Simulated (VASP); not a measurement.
RuO₂ (rutile): the lattice constant c from VASP (plane waves, PAW) at several levels of theory. Static lattice.  The measured value holds thermal and zero-point effects that the static calculation lacks.

| level | lattice constant c (Å) | error against measurement |
|---|---|---|
| LDA | 3.079 | -0.8 % |
| PBE | 3.125 | +0.6 % |
| PBEsol | 3.095 | -0.3 % |
| r2SCAN | 3.114 | +0.3 % |

Measured: 3.105 Å (as given by Zenji Hiroi, Progress in Solid State Chemistry (2015), arXiv:1503.02262).

The cell of the LDA run:

```cif
data_O4Ru2
_chemical_formula_sum 'Ru2 O4'
_space_group_name_H-M_alt 'P 1'
_space_group_IT_number 1
_cell_length_a 4.43110
_cell_length_b 4.43110
_cell_length_c 3.07943
_cell_angle_alpha 90.000
_cell_angle_beta 90.000
_cell_angle_gamma 90.000
loop_
_space_group_symop_operation_xyz
  'x, y, z'
loop_
_atom_site_label
_atom_site_type_symbol
_atom_site_fract_x
_atom_site_fract_y
_atom_site_fract_z
_atom_site_occupancy
Ru1 Ru 0.00000 0.00000 0.00000 1
Ru2 Ru 0.50000 0.50000 0.50000 1
O1 O 0.30648 0.30648 0.00000 1
O2 O 0.80648 0.19352 0.50000 1
O3 O 0.19352 0.80648 0.50000 1
O4 O 0.69352 0.69352 0.00000 1
```

Only levels that ran to the end are used. Left out are those held back, those with too coarse a band path, GW runs whose mesh misses a band edge, hybrids' fits of cells that aren't cubic and levels without matching references; a question may draw on a part of the rest.

The compound is RuO2 in the rutile structure.
